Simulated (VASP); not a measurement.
# TePtSe (P3m1) in VASP: a series of runs, part 2 of 2

VASP 6.6.1. Earlier steps stand in the parts before.

## (4) Single point, PBEsol (strain along c alone, the other axes held: -4.0 %, then relaxed in part)

The input, INCAR:

```
SYSTEM = TePtSe
  ALGO = Normal
  EDIFF = 1E-6
  ENCUT = 520
  GGA = PS
  ISIF = 2
  ISMEAR = 0
  LASPH = .True.
  LCHARG = .False.
  LREAL = .False.
  LWAVE = .False.
  NBANDS = 18
  NELM = 100
  PREC = Accurate
  SIGMA = 0.1
```

The input, KPOINTS:

```
k-points
0
Gamma
  12 12 8
  0 0 0
```

The input, POSCAR:

```
TePtSe
1.0
    3.9124280436      0.0000000000      0.0000000000
   -1.9562140218      3.3882620762      0.0000000000
    0.0000000000      0.0000000000      4.7493391547
Te Pt Se
1 1 1
Direct
    0.0000000000      0.0000000000      0.2762994884
    0.3333333333      0.6666666667      0.9897248662
    0.6666666667      0.3333333333      0.7339746454
```

Launch:

```bash
> cat potpaw_PBE.64/Te/POTCAR potpaw_PBE.64/Pt/POTCAR potpaw_PBE.64/Se/POTCAR > POTCAR
> mpirun -np 1 vasp_std > vasp.out
```

It took 2.1 min on 1 thread of Intel Xeon 6975P-C (Granite Rapids), shared host; peak memory 0.3 GiB.

The run converged. Its results:

| Quantity | Value |
| --- | --- |
| Free energy | -15.5348 eV |
| Pressure | 2.6 GPa |
| Largest force | 0.018 eV/Å |
| Band gap on the k mesh | zero (bands 11 and 12 overlap by 1.17 eV) |

Forces in eV/Å, atoms in the order of the input:
```
Te   0.000  0.000  0.004
Pt   0.000  0.000  0.014
Se   0.000  0.000 -0.018
```

Stress tensor (GPa, compression positive):
```
2.22 0.00 0.00
0.00 2.22 0.00
0.00 0.00 3.44
```

Levels at points of the mesh, in eV from the Fermi level:
| k point | band 9 | band 10 | band 11 | band 12 | band 13 | band 14 |
| --- | --- | --- | --- | --- | --- | --- |
| (0.00, 0.00, 0.00) | -0.82 | -0.82 | 0.89 | 0.89 | 1.36 | 2.44 |
| (0.50, 0.00, 0.00) | -3.42 | -3.20 | -2.84 | 0.29 | 2.85 | 4.50 |
| (0.00, 0.00, 0.50) | -1.74 | -1.74 | -1.48 | 2.51 | 2.51 | 4.71 |
| (0.50, 0.00, 0.50) | -3.15 | -2.48 | -0.80 | 0.33 | 1.43 | 4.67 |

Caveat: the cell differs from its parent crystal (strain along c alone, the other axes held: -4.0 %, then relaxed in part); the PAW data sets were made with another functional, which shifts forces and pressure a little; spin-orbit coupling is left out, which moves the levels of the heavy elements.

## (5) Single point, PBEsol

This run uses another cell than the first one, of 23.55 Å³/atom.

The input, INCAR:

```
PREC = Accurate
ENCUT = 520
EDIFF = 1E-6
ISMEAR = 0
SIGMA = 0.1
LREAL = False
LASPH = True
NELM = 100
ALGO = Normal
ISIF = 2
LWAVE = False
LCHARG = False
GGA = PS
NBANDS = 18
```

The input, KPOINTS:

```
regular mesh
0
Gamma
  6 6 4
```

The input, POSCAR:

```
TePtSe
1.0
    3.9076674072      0.0000000000      0.0000000000
   -1.9538337036      3.3841392442      0.0000000000
    0.0000000000      0.0000000000      5.3424144800
Te Pt Se
1 1 1
Direct
    0.0000000000      0.0000000000      0.2526146700
    0.3333333300      0.6666666700      0.9924856600
    0.6666666700      0.3333333300      0.7548986700
```

Launch:

```bash
> cat potpaw_PBE.64/Te/POTCAR potpaw_PBE.64/Pt/POTCAR potpaw_PBE.64/Se/POTCAR > POTCAR
> mpirun -np 1 vasp_std > vasp.out
```

It took 36 s on 1 thread of Intel Xeon 6975P-C (Granite Rapids), shared host; peak memory 0.2 GiB.

The run converged. Its results:

```yaml
Free_energy: -15.5055 eV
Pressure: -2.4 GPa
Largest_force: 0.081 eV/Å
Band_gap_on_the_k_mesh: zero (bands 11 and 12 overlap by 1.13 eV)
```

Forces in eV/Å, atoms in the order of the input:
```
Te   0.000  0.000  0.024
Pt   0.000  0.000 -0.081
Se   0.000  0.000  0.058
```

Stress tensor (GPa, compression positive):
```
-2.08  0.00  0.00
 0.00 -2.08  0.00
 0.00  0.00 -3.15
```

Levels at points of the mesh, in eV from the Fermi level:
```tsv
k point	band 7	band 8	band 9	band 10	band 11	band 12	band 13	band 14	band 15	band 16
(0.00, 0.00, 0.00)	-3.77	-2.60	-0.77	-0.77	0.68	1.41	1.41	2.94	4.27	6.47
(0.50, 0.00, 0.00)	-3.49	-3.41	-3.24	-3.19	-2.87	0.38	2.20	4.00	5.33	6.10
(0.00, 0.00, 0.50)	-3.80	-2.71	-1.63	-1.18	-1.18	2.19	2.19	4.31	5.82	5.90
(0.50, 0.00, 0.50)	-3.39	-3.38	-3.16	-2.55	-1.16	0.85	1.29	3.80	4.37	6.40
```

Caveat: the PAW data sets were made with another functional, which shifts forces and pressure a little; spin-orbit coupling is left out, which moves the levels of the heavy elements.

## (6) Single point, PBEsol (strain along c alone, the other axes held: -6.0 %, then relaxed in part)

The input, INCAR:

```
SYSTEM = TePtSe
PREC = Accurate ; ENCUT = 520
EDIFF = 1E-6 ; ISMEAR = 0
SIGMA = 0.1 ; LREAL = .FALSE.
LASPH = .TRUE. ; NELM = 100
ALGO = Normal ; ISIF = 2
LWAVE = .FALSE. ; LCHARG = .TRUE.
GGA = PS ; LELF = .TRUE.
LVHAR = .TRUE. ; NBANDS = 18
```

The input, KPOINTS:

```
regular mesh
0
G
  12 12 8
  0 0 0
```

The input, POSCAR:

```
TePtSe
1.0
    3.9124280436      0.0000000000      0.0000000000
   -1.9562140218      3.3882620762      0.0000000000
    0.0000000000      0.0000000000      4.6503945890
Te Pt Se
1 1 1
Direct
    0.0000000000      0.0000000000      0.2793517526
    0.3333333333      0.6666666667      0.9893029990
    0.6666666667      0.3333333333      0.7313442484
```

Potentials or basis: VASP PAW PBE potentials, release 64 (Te, Pt, Se).

Launch:

```bash
> cat potpaw_PBE.64/Te/POTCAR potpaw_PBE.64/Pt/POTCAR potpaw_PBE.64/Se/POTCAR > POTCAR
> mpirun -np 1 vasp_std > vasp.out
```

OUTCAR:

```text
SYSTEM = TePtSe
   PREC = Accurate
   ENCUT = 520
   EDIFF = 1E-6
   ISMEAR = 0
   LREAL = .FALSE.
   LASPH = .TRUE.
   NELM = 100
   ISIF = 2
   GGA = PS

 ion  position               nearest neighbor table
   1  0.000  0.000  0.279-   2 2.63   2 2.63   2 2.63   3 3.09   3 3.09   3 3.09
   2  0.333  0.667  0.989-   3 2.56   3 2.56   3 2.56   1 2.63   1 2.63   1 2.63
   3  0.667  0.333  0.731-   2 2.56   2 2.56   2 2.56   1 3.09   1 3.09   1 3.09

  LATTYP: Found a hexagonal cell.
 ALAT       =     3.9124280436
 C/A-ratio  =     1.1886211164

  Lattice vectors:

 A1 = (   3.9124280436,   0.0000000000,   0.0000000000)
 A2 = (  -1.9562140218,   3.3882620762,   0.0000000000)
 A3 = (   0.0000000000,   0.0000000000,   4.6503945890)

Analysis of symmetry for initial positions (statically):
=====================================================================
 Subroutine PRICEL returns:
 Original cell was already a primitive cell.

 Routine SETGRP: Setting up the symmetry group for a
 hexagonal supercell.

 Subroutine GETGRP returns: Found  6 space group operations
 (whereof  6 operations were pure point group operations)
 out of a pool of 24 trial point group operations.

The static configuration has the point symmetry C_3v.

Analysis of symmetry for dynamics (positions and initial velocities):
=====================================================================
 Subroutine PRICEL returns:
 Original cell was already a primitive cell.

 Routine SETGRP: Setting up the symmetry group for a
 hexagonal supercell.

 Subroutine GETGRP returns: Found  6 space group operations
 (whereof  6 operations were pure point group operations)
 out of a pool of 24 trial point group operations.

The dynamic configuration has the point symmetry C_3v.

 Subroutine INISYM returns: Found  6 space group operations
 (whereof  6 operations are pure point group operations),
 and found     1 'primitive' translations

[... 117 lines left out ...]
  volume/ion in A,a.u.               =      20.55       138.67
  Fermi-wavevector in a.u.,A,eV,Ry     =   1.161212  2.194372 18.346262  1.348412
  Thomas-Fermi vector in A             =   2.297786
   LORBIT       =      0    0 simple, 1 ext, 2 COOP (PROOUT), +10 PAW based schemes
   GGA     = PS    functional components
   LHFCALC =     F    Hartree Fock is set to
   AEXX    =    0.0000 exact exchange contribution
   IVDW    =     0    specifies the selected vdW correction
   LEPSILON=     F    determine dielectric tensor
   LRPA    =     F    only Hartree local field effects (RPA)
 non-spin polarized calculation
 Gauss-broadening in eV      SIGMA  =   0.10
  energy-cutoff  :      520.00
  volume of cell :       61.65
 maximum number of plane-waves:      1691
 NGX is ok and might be reduce to    30
   NGX = 15   NGY = 15   NGZ = 17

 number of electron      22.0000000 magnetization

 Free energy of the ion-electron system (eV)
  ---------------------------------------------------
  ext. energy  EPLUGINS =         0.00000000
  ---------------------------------------------------
  free energy    TOTEN  =       -15.49754845 eV

  energy without entropy =      -15.49231960  energy(sigma->0) =      -15.49493402

 E-fermi :   8.6496     XC(G=0): -11.2215

 val. band max:        8.6481516674   @ k =   0.4167   0.1667   0.0000
 cond. band min:       8.6644589434   @ k =   0.3333   0.0833   0.1250
 fundamental gap:      0.0163072760
 Fermi energy:         8.6495807914

 k-point     1 :       0.0000    0.0000    0.0000
  band No.  band energies     occupation
      1      -6.8523      2.00000
      2      -2.5566      2.00000
      3       1.4936      2.00000
      4       2.4019      2.00000
      5       2.4019      2.00000
      6       4.8150      2.00000
[... 481 lines left out ...]
      5       2.9402      2.00000
      6       4.5252      2.00000
[... 10 lines left out ...]
     17      15.4312      0.00000
     18      16.1750      0.00000

 [... further k-points ...]

------------------------ aborting loop because EDIFF is reached ----------------------------------------

  FORCE on cell =-STRESS in cart. coord.  units (eV):
  Direction    XX          YY          ZZ          XY          YZ          ZX
  --------------------------------------------------------------------------------------
  -------------------------------------------------------------------------------------
  Total        1.4449498      1.4449498      2.2256530      0.0000000      0.0000000      0.0000000
  in kB       37.5534780     37.5534780     57.8435423      0.0000000      0.0000000      0.0000000
  external PRESSURE =      44.3168328 kB  Pullay stress =       0.0000000 kB

 VOLUME and BASIS-vectors are now :
 -----------------------------------------------------------------------------
  energy-cutoff  :      520.00
  volume of cell :       61.65
      direct lattice vectors                 reciprocal lattice vectors
     3.912428044  0.000000000  0.000000000     0.255595755  0.147568278  0.000000000
    -1.956214022  3.388262076  0.000000000     0.000000000  0.295136556  0.000000000
     0.000000000  0.000000000  4.650394589     0.000000000  0.000000000  0.215035516

 POSITION                                       TOTAL-FORCE (eV/Angst)
 -----------------------------------------------------------------------------------
      0.00000      0.00000      1.29910         0.000000     -0.000000      0.002241
     -0.00000      2.25884      4.60065        -0.000000      0.000000      0.012821
      1.95621      1.12942      3.40104        -0.000000      0.000000     -0.015062
 -----------------------------------------------------------------------------------
    total drift:                               -0.000000     -0.000000     -0.000529

  FREE ENERGIE OF THE ION-ELECTRON SYSTEM (eV)
  ---------------------------------------------------
  free  energy   TOTEN  =       -15.4975484508 eV

  energy  without entropy=      -15.4923195951  energy(sigma->0) =      -15.49493402
```

stdout:

```text
POSCAR found type information on POSCAR TePtSe
 POSCAR found :  3 types and       3 ions
 scaLAPACK will be used
 -----------------------------------------------------------------------------
|                                                                             |
|                                                                             |
|     You enforced a specific xc type in the INCAR file but a different       |
|     I HOPE YOU KNOW WHAT YOU ARE DOING!                                     |
|                                                                             |
 -----------------------------------------------------------------------------

 LDA part: xc-table for (Slater+PW92), standard interpolation
 POSCAR, INCAR and KPOINTS ok, starting setup
 FFT: planning ... GRIDC
 FFT: planning ... GRID_SOFT
 FFT: planning ... GRID
 WAVECAR not read
 entering main loop
```

It took 2.5 min on 1 thread of Intel Xeon 6975P-C (Granite Rapids), shared host; peak memory 0.3 GiB.

Results:

- Free energy: -15.4975 eV
- Pressure: 4.4 GPa
- Largest force: 0.015 eV/Å
- Band gap on the k mesh: zero (bands 11 and 12 overlap by 1.10 eV)

Forces on the atoms (eV/Å):
```
Te   0.000  0.000  0.002
Pt   0.000  0.000  0.013
Se   0.000  0.000 -0.015
```

Levels at points of the mesh, in eV from the Fermi level:
| k point | band 9 | band 10 | band 11 | band 12 | band 13 | band 14 |
| --- | --- | --- | --- | --- | --- | --- |
| (0.00, 0.00, 0.00) | -0.86 | -0.86 | 0.79 | 0.79 | 1.37 | 2.40 |
| (0.50, 0.00, 0.00) | -3.47 | -3.20 | -2.82 | 0.30 | 2.99 | 4.56 |
| (0.00, 0.00, 0.50) | -1.87 | -1.87 | -1.49 | 2.57 | 2.57 | 4.78 |
| (0.50, 0.00, 0.50) | -3.15 | -2.50 | -0.80 | 0.25 | 1.45 | 4.79 |

Caveat: the cell differs from its parent crystal (strain along c alone, the other axes held: -6.0 %, then relaxed in part); the cell stands under pressure; the PAW data sets were made with another functional, which shifts forces and pressure a little; spin-orbit coupling is left out, which moves the levels of the heavy elements.

## (7) The runs side by side

```tsv
task	cell	k mesh	cutoff (eV)	gap on the mesh (eV)	pressure (GPa)	largest force (eV/Å)
single point	a = 3.912, b = 3.912, c = 4.947 Å, angles 90.0, 90.0, 120.0°, 3 atoms, atomic positions A	12 × 12 × 8	520	none	0.0	0.01
relaxation of cell and atoms	relaxed from a = 3.908, b = 3.908, c = 5.342 Å, angles 90.0, 90.0, 120.0°, 3 atoms, atomic positions B	12 × 12 × 8	600	none	0.0	-
single point	a = 3.912, b = 3.912, c = 4.749 Å, angles 90.0, 90.0, 120.0°, 3 atoms, atomic positions C	12 × 12 × 8	520	none	2.6	0.02
single point	a = 3.908, b = 3.908, c = 5.342 Å, angles 90.0, 90.0, 120.0°, 3 atoms, atomic positions B	6 × 6 × 4	520	none	-2.4	0.08
single point	a = 3.912, b = 3.912, c = 4.650 Å, angles 90.0, 90.0, 120.0°, 3 atoms, atomic positions D	12 × 12 × 8	520	none	4.4	0.02
```

Alike in all rows: level PBEsol; potentials or basis VASP PAW PBE potentials, release 64 (Te, Pt, Se); no spin polarisation; smearing gaussian 0.1 eV.

Caveats: the PAW data sets were made with another functional, which shifts forces and pressure a little; spin-orbit coupling is left out, which moves the levels of the heavy elements; the cell stands under pressure (at least some runs).

Absolute energies hang on the potentials; compare differences alone.

The gap in the log of VASP goes by the Fermi energy; the results here count the filled bands.